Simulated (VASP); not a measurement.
# Si30B (a cell with a defect) in VASP: single point with PBE0

Aim: the single point of Si30B (a cell with a defect) with PBE0.

Everything below comes from runs of VASP 6.6.1. Logs are shortened: lines on timing, memory, paths and dates and some standing lists are left out, and cuts for length are marked.

### Step 1. The cell of the first run

The cell holds a defect, 31 atoms: a = 9.474 Å, b = 9.474 Å, c = 9.474 Å, α = 109.47°, β = 109.47°, γ = 109.47°.

### Step 2. Single point, PBE0

The input, POSCAR:

```
Si30B
1.0
   -5.4700139511      5.4700139511      5.4700139511
    5.4700139511     -5.4700139511      5.4700139511
    5.4700139511      5.4700139511     -5.4700139511
Si B
30 1
Direct
    0.0000000000      0.0000000000      0.2500000000
    0.0000000000      0.2500000000      0.0000000000
    0.0000000000      0.5000000000      0.7500000000
    0.0000000000      0.7500000000      0.5000000000
    0.2500000000      0.0000000000      0.0000000000
    0.2500000000      0.2500000000      0.7500000000
    0.2500000000      0.7500000000      0.2500000000
    0.5000000000      0.0000000000      0.7500000000
    0.5000000000      0.2500000000      0.5000000000
    0.5000000000      0.5000000000      0.2500000000
    0.5000000000      0.7500000000      0.0000000000
    0.7500000000      0.0000000000      0.5000000000
    0.7500000000      0.2500000000      0.2500000000
    0.7500000000      0.5000000000      0.0000000000
    0.7500000000      0.7500000000      0.7500000000
    0.0000000000      0.0000000000      0.5000000000
    0.0000000000      0.2500000000      0.2500000000
    0.0000000000      0.5000000000      0.0000000000
    0.0000000000      0.7500000000      0.7500000000
    0.2500000000      0.0000000000      0.2500000000
    0.2500000000      0.2500000000      0.0000000000
    0.2500000000      0.5000000000      0.7500000000
    0.2500000000      0.7500000000      0.5000000000
    0.5000000000      0.0000000000      0.0000000000
    0.5000000000      0.2500000000      0.7500000000
    0.5000000000      0.7500000000      0.2500000000
    0.7500000000      0.0000000000      0.7500000000
    0.7500000000      0.2500000000      0.5000000000
    0.7500000000      0.5000000000      0.2500000000
    0.7500000000      0.7500000000      0.0000000000
    0.5000000000      0.5000000000      0.5000000000
```

The input, INCAR.step1:

```
PREC = Accurate ; ENCUT = 420
EDIFF = 1E-5 ; ISMEAR = -1
SIGMA = 0.01 ; LREAL = Auto
LASPH = T ; NELM = 120
ALGO = Normal ; ISIF = 2
LWAVE = T ; LCHARG = F
GGA = PE ; NELECT = 122.0
NBANDS = 82 ; GGA_COMPAT = F
```

The input, INCAR.step2:

```
PREC = Accurate ; ENCUT = 420
EDIFF = 1E-6 ; ISMEAR = -1
SIGMA = 0.01 ; LREAL = Auto
LASPH = T ; NELM = 120
ALGO = Normal ; ISIF = 2
LWAVE = F ; LCHARG = F
GGA = PE ; LHFCALC = T
AEXX = 0.25 ; PRECFOCK = Fast
ISTART = 1 ; NELECT = 122.0
NBANDS = 82 ; GGA_COMPAT = F
```

The input, KPOINTS:

```
Automatic mesh
0
Gamma
  1 1 1
  0.25 0.25 0.25
```

Potentials or basis: VASP PAW PBE potentials, release 64 (Si, B).

Command:

```bash
$ cat potpaw_PBE.64/Si/POTCAR potpaw_PBE.64/B/POTCAR > POTCAR
$ cp INCAR.step1 INCAR
$ mpirun -np 1 vasp_std > vasp.out
$ cp INCAR.step2 INCAR
$ mpirun -np 1 vasp_std > vasp.out
```

OUTCAR:

```text
PREC = Accurate
   ENCUT = 420
   EDIFF = 1E-6
   ISMEAR = -1
   LREAL = Auto
   LASPH = T
   NELM = 120
   ISIF = 2
   GGA = PE
   LHFCALC = T
   AEXX = 0.25
   PRECFOCK = Fast
   ISTART = 1
   NELECT = 122.0

 ion  position               nearest neighbor table
   1  0.000  0.000  0.250-  16 2.37  17 2.37  20 2.37  30 2.37
   2  0.000  0.250  0.000-  17 2.37  18 2.37  21 2.37  27 2.37
   3  0.000  0.500  0.750-  18 2.37  19 2.37  22 2.37  28 2.37
   4  0.000  0.750  0.500-  16 2.37  19 2.37  23 2.37  29 2.37
   5  0.250  0.000  0.000-  19 2.37  20 2.37  21 2.37  24 2.37
   6  0.250  0.250  0.750-  16 2.37  21 2.37  22 2.37  25 2.37
[... 8 lines left out ...]
  15  0.750  0.750  0.750-  19 2.37  27 2.37  30 2.37  31 2.37
  16  0.000  0.000  0.500-   1 2.37   4 2.37   6 2.37  12 2.37
  17  0.000  0.250  0.250-   1 2.37   2 2.37  13 2.37
  18  0.000  0.500  0.000-   2 2.37   3 2.37   7 2.37  14 2.37
  19  0.000  0.750  0.750-   3 2.37   4 2.37   5 2.37  15 2.37
  20  0.250  0.000  0.250-   1 2.37   5 2.37   7 2.37   9 2.37
  21  0.250  0.250  0.000-   2 2.37   5 2.37   6 2.37  10 2.37
  22  0.250  0.500  0.750-   3 2.37   6 2.37  11 2.37
  23  0.250  0.750  0.500-   4 2.37   7 2.37   8 2.37
  24  0.500  0.000  0.000-   5 2.37   8 2.37  11 2.37  13 2.37
  25  0.500  0.250  0.750-   6 2.37   8 2.37   9 2.37  14 2.37
  26  0.500  0.750  0.250-   7 2.37  10 2.37  11 2.37  12 2.37
  27  0.750  0.000  0.750-   2 2.37   8 2.37  12 2.37  15 2.37
  28  0.750  0.250  0.500-   3 2.37   9 2.37  12 2.37  13 2.37
  29  0.750  0.500  0.250-   4 2.37  10 2.37  13 2.37  14 2.37
  30  0.750  0.750  0.000-   1 2.37  11 2.37  14 2.37  15 2.37
  31  0.500  0.500  0.500-   9 2.37  10 2.37  15 2.37

  LATTYP: Found a body centered cubic cell.
 ALAT       =    10.9400279022

  Lattice vectors:

 A1 = (  -5.4700139511,   5.4700139511,   5.4700139511)
 A2 = (   5.4700139511,  -5.4700139511,   5.4700139511)
 A3 = (   5.4700139511,   5.4700139511,  -5.4700139511)

Analysis of symmetry for initial positions (statically):
=====================================================================
 Subroutine PRICEL returns:
 Original cell was already a primitive cell.

 Routine SETGRP: Setting up the symmetry group for a
 body centered cubic supercell.

 Subroutine GETGRP returns: Found  6 space group operations
 (whereof  2 operations were pure point group operations)
 out of a pool of 48 trial point group operations.

The static configuration has the point symmetry C_1h.
 The point group associated with its full space group is C_3v.

Analysis of symmetry for dynamics (positions and initial velocities):
=====================================================================
 Subroutine PRICEL returns:
 Original cell was already a primitive cell.

 Routine SETGRP: Setting up the symmetry group for a
 body centered cubic supercell.

 Subroutine GETGRP returns: Found  6 space group operations
 (whereof  2 operations were pure point group operations)
 out of a pool of 48 trial point group operations.

The dynamic configuration has the point symmetry C_1h.
 The point group associated with its full space group is C_3v.

 Subroutine INISYM returns: Found  6 space group operations
 (whereof  2 operations are pure point group operations),
 and found     1 'primitive' translations

----------------------------------------------------------------------------------------

                                     Primitive cell

  volume of cell :     654.6743

  direct lattice vectors                    reciprocal lattice vectors
    -5.470013951  5.470013951  5.470013951     0.000000000  0.091407445  0.091407445
     5.470013951 -5.470013951  5.470013951     0.091407445  0.000000000  0.091407445
     5.470013951  5.470013951 -5.470013951     0.091407445  0.091407445  0.000000000

  length of vectors
     9.474342081  9.474342081  9.474342081     0.129269649  0.129269649  0.129269649

  position of ions in fractional coordinates (direct lattice)
     0.000000000  0.000000000  0.250000000
     0.000000000  0.250000000  0.000000000
     0.000000000  0.500000000  0.750000000
     0.000000000  0.750000000  0.500000000
     0.250000000  0.000000000  0.000000000
     0.250000000  0.250000000  0.750000000
[... 23 lines left out ...]
     0.750000000  0.750000000  0.000000000
     0.500000000  0.500000000  0.500000000

  ion indices of the primitive-cell ions
   primitive index   ion index
                 1           1
                 2           2
                 3           3
                 4           4
                 5           5
                 6           6
[... 23 lines left out ...]
                30          30
                31          31

----------------------------------------------------------------------------------------

 KPOINTS: Automatic mesh

Automatic generation of k-mesh.
 Grid dimensions read from file:
 generate k-points for:    1    1    1

 Generating k-lattice:

  Cartesian coordinates                     Fractional coordinates (reciprocal lattice)
     0.000000000  0.091407445  0.091407445     1.000000000  0.000000000  0.000000000
     0.091407445  0.000000000  0.091407445     0.000000000  1.000000000  0.000000000
     0.091407445  0.091407445  0.000000000     0.000000000  0.000000000  1.000000000

  Length of vectors
     0.129269649  0.129269649  0.129269649

  Shift w.r.t. Gamma in fractional coordinates (k-lattice)
     0.250000000  0.250000000  0.250000000

 Subroutine IBZKPT returns following result:
 ===========================================

 Found      1 irreducible k-points:

 Following reciprocal coordinates:
            Coordinates               Weight
  0.250000  0.250000  0.250000      2.000000
   k-points           NKPTS =      1   k-points in BZ     NKDIM =      2   number of bands    NBANDS=     82
   number of dos      NEDOS =    301   number of ions     NIONS =     31
   total plane-waves  NPLWV = 262144
   dimension x,y,z NGX =    64 NGY =   64 NGZ =   64
   dimension x,y,z NGXF=   128 NGYF=  128 NGZF=  128
   ions per type =              30   1
   NGX,Y,Z   is equivalent  to a cutoff of  11.23, 11.23, 11.23 a.u.
   NGXF,Y,Z  is equivalent  to a cutoff of  22.46, 22.46, 22.46 a.u.
 SYSTEM =  unknown system
   PREC   = accura    normal or accurate (medium, high low for compatibility)
   ISTART =      1    job   : 0-new  1-cont  2-samecut
   ICHARG =      0    charge: 1-file 2-atom 10-const
   ISPIN  =      1    spin polarized calculation?
   LNONCOLLINEAR =      F non collinear calculations
   LSORBIT =      F    spin-orbit coupling
   LASPH  =      T    aspherical Exc in radial PAW
   ENCUT  =  420.0 eV  30.87 Ry    5.56 a.u.  15.83 15.83 15.83*2*pi/ulx,y,z
   NELM   =    120;   NELMIN=  2; NELMDL=  0     # of ELM steps
   EDIFF  = 0.1E-05   stopping-criterion for ELM
   LREAL  =      T    real-space projection
   EDIFFG = 0.1E-04   stopping-criterion for IOM
   NSW    =      0    number of steps for IOM
   IBRION =     -1    ionic relax: 0-MD 1-quasi-New 2-CG
   NFREE  =      0    steps in history (QN), initial steepest desc. (CG)
   ISIF   =      2    stress and relaxation
   ISYM   =      3    0-nonsym 1-usesym 2-fastsym
   POTIM  = 0.5000    time-step for ionic-motion
   TEBEG  =    0.0;   TEEND  =   0.0 temperature during run
   PSTRESS=    0.0 pullay stress
   NELECT =     122.0000    total number of electrons
   NUPDOWN=      -1.0000    fix difference up-down
   EMIN   =  10.00;   EMAX   =-10.00  energy-range for DOS
   EFERMI =   0.00;   METHOD = LEGACY
   ISMEAR =    -1;   SIGMA  =   0.01  broadening in eV -4-tet -1-fermi 0-gaus
   EFERMI_NEDOS =   21; number of points for ismear=-14 and -15
   IALGO  =     38    algorithm
   IMIX   =      1    mixing-type and parameters
     AMIX     =   0.40;   BMIX     =  1.00
     AMIX_MAG =   1.60;   BMIX_MAG =  1.00
  volume/ion in A,a.u.               =      21.12       142.51
  Fermi-wavevector in a.u.,A,eV,Ry     =   0.935089  1.767062 11.896821  0.874392
  Thomas-Fermi vector in A             =   2.061961
   LORBIT       =      0    0 simple, 1 ext, 2 COOP (PROOUT), +10 PAW based schemes
   GGA     = PE    functional components
   LHFCALC =     T    Hartree Fock is set to
   PRECFOCK=fast      Normal, Fast or Accurate (Low or Medium for compatibility)
   ENCUT4O =  -1.0   cutoff for four orbital integrals eV
   NKREDX  =     1    reduce k-point grid by
   NKREDY  =     1    reduce k-point grid by
   NKREDZ  =     1    reduce k-point grid by
   AEXX    =    0.2500 exact exchange contribution
   HFSCREEN=    0.0000 screening length (either q_TF or 0.3 A-1)
   HFSCREENC=   0.0000 screening length for correlation (either q_TF or 0.3 A-1)
   ENCUTFOCK=  -1.0 apply spherical cutoff to Coloumb kernel
   IVDW    =     0    specifies the selected vdW correction
   LEPSILON=     F    determine dielectric tensor
   LRPA    =     F    only Hartree local field effects (RPA)
 non-spin polarized calculation
  energy-cutoff  :      420.00
  volume of cell :      654.67
 maximum number of plane-waves:     12788
 NGX is ok and might be reduce to    64
  NGX = 36; NGY = 36; NGZ = 36

 number of electron     121.9999976 magnetization

 Free energy of the ion-electron system (eV)
  ---------------------------------------------------
  ext. energy  EPLUGINS =         0.00000000
  ---------------------------------------------------
  free energy    TOTEN  =      -209.74837287 eV

  energy without entropy =     -209.74837287  energy(sigma->0) =     -209.74837287

 E-fermi :   4.0286     XC(G=0):  -7.2335

 val. band max:        3.7386217560   @ k =   0.2500   0.2500   0.2500
 cond. band min:       6.0328387488   @ k =   0.2500   0.2500   0.2500
 fundamental gap:      2.2942169929
 Fermi energy:         4.0286393668

 k-point     1 :       0.2500    0.2500    0.2500
  band No.  band energies     occupation
      1      -7.8881      2.00000
      2      -7.8881      2.00000
      3      -7.8218      2.00000
      4      -7.4260      2.00000
      5      -5.8249      2.00000
      6      -5.8203      2.00000
[... 65 lines left out ...]
     72       7.6597      0.00000
     73       7.6597      0.00000
 [bands above 73 left out]

------------------------ aborting loop because EDIFF is reached ----------------------------------------

  FORCE on cell =-STRESS in cart. coord.  units (eV):
  Direction    XX          YY          ZZ          XY          YZ          ZX
  --------------------------------------------------------------------------------------
  -------------------------------------------------------------------------------------
  Total      -25.4507472    -25.4507472    -25.4507472     -1.4070502      1.4070502     -1.4070502
  in kB      -62.2853381    -62.2853381    -62.2853381     -3.4434587      3.4434587     -3.4434587
  external PRESSURE =     -62.2853381 kB  Pullay stress =       0.0000000 kB

 VOLUME and BASIS-vectors are now :
 -----------------------------------------------------------------------------
  energy-cutoff  :      420.00
  volume of cell :      654.67
      direct lattice vectors                 reciprocal lattice vectors
    -5.470013951  5.470013951  5.470013951     0.000000000  0.091407445  0.091407445
     5.470013951 -5.470013951  5.470013951     0.091407445  0.000000000  0.091407445
     5.470013951  5.470013951 -5.470013951     0.091407445  0.091407445  0.000000000

 POSITION                                       TOTAL-FORCE (eV/Angst)
 -----------------------------------------------------------------------------------
      1.36750      1.36750     -1.36750         0.166802      0.395591      0.156957
      1.36750     -1.36750      1.36750         0.166802      0.156957      0.395591
      6.83752      1.36750     -1.36750        -0.194731     -0.293567      0.194731
      6.83752     -1.36750      1.36750        -0.194731      0.194731     -0.293567
     -1.36750      1.36750      1.36750        -0.064536     -0.018067     -0.018067
      4.10251      4.10251     -1.36750        -0.395591     -0.166802      0.156957
[... 23 lines left out ...]
      0.00000      0.00000      8.20502        -0.070007     -0.348004      0.040259
      2.73501      2.73501      2.73501        -1.675905      1.675905      1.675905
 -----------------------------------------------------------------------------------
    total drift:                                0.000517     -0.000509     -0.000528

  FREE ENERGIE OF THE ION-ELECTRON SYSTEM (eV)
  ---------------------------------------------------
  free  energy   TOTEN  =      -209.7483728701 eV

  energy  without entropy=     -209.7483728701  energy(sigma->0) =     -209.74837287
```

It took 6.2 min on 1 thread of Intel Xeon Platinum 8375C at 2.90GHz (Ice Lake), shared host; peak memory 0.64 GiB.

What came out:

* Free energy: -209.7484 eV
* Largest force: 2.903 eV/Å

Forces on the atoms (eV/Å):
```
Si   0.167  0.396  0.157
Si   0.167  0.157  0.396
Si  -0.195 -0.294  0.195
Si  -0.195  0.195 -0.294
Si  -0.065 -0.018 -0.018
Si  -0.396 -0.167  0.157
Si  -0.396  0.157 -0.167
Si  -0.157  0.396 -0.167
Si   1.280 -1.280  0.644
Si   1.280  0.644 -1.280
Si  -0.157 -0.167  0.396
Si   0.018 -0.018  0.065
Si   0.294  0.195  0.195
Si   0.018  0.065 -0.018
Si  -0.644 -1.280 -1.280
Si   0.041 -0.041  0.253
Si  -0.119 -0.259 -0.259
Si   0.041  0.253 -0.041
Si  -0.169 -0.061 -0.061
Si   0.348  0.040  0.070
Si   0.348  0.070  0.040
Si   0.259  0.119 -0.259
Si   0.259 -0.259  0.119
Si  -0.253 -0.041 -0.041
Si  -0.040 -0.348  0.070
Si  -0.040  0.070 -0.348
Si  -0.070  0.040 -0.348
Si   0.061 -0.061  0.169
Si   0.061  0.169 -0.061
Si  -0.070 -0.348  0.040
B   -1.676  1.676  1.676
```

Levels at points of the mesh, in eV from the Fermi level:
```csv
k point,band 58,band 59,band 60,band 61,band 62,band 63,band 64,band 65
"(0.25, 0.25, 0.25)",-0.46,-0.45,-0.29,-0.29,2.00,2.00,2.58,3.35
```

Caveat: the k points lie up to 0.81 Å⁻¹ apart, too coarse for converged energies, forces and pressures; the cell carries a net charge on a neutralising background, which shifts energy and pressure; the cell is charged against a uniform background, so pressure and absolute levels hang on convention; the PAW data sets were made with another functional, which shifts forces and pressure a little.
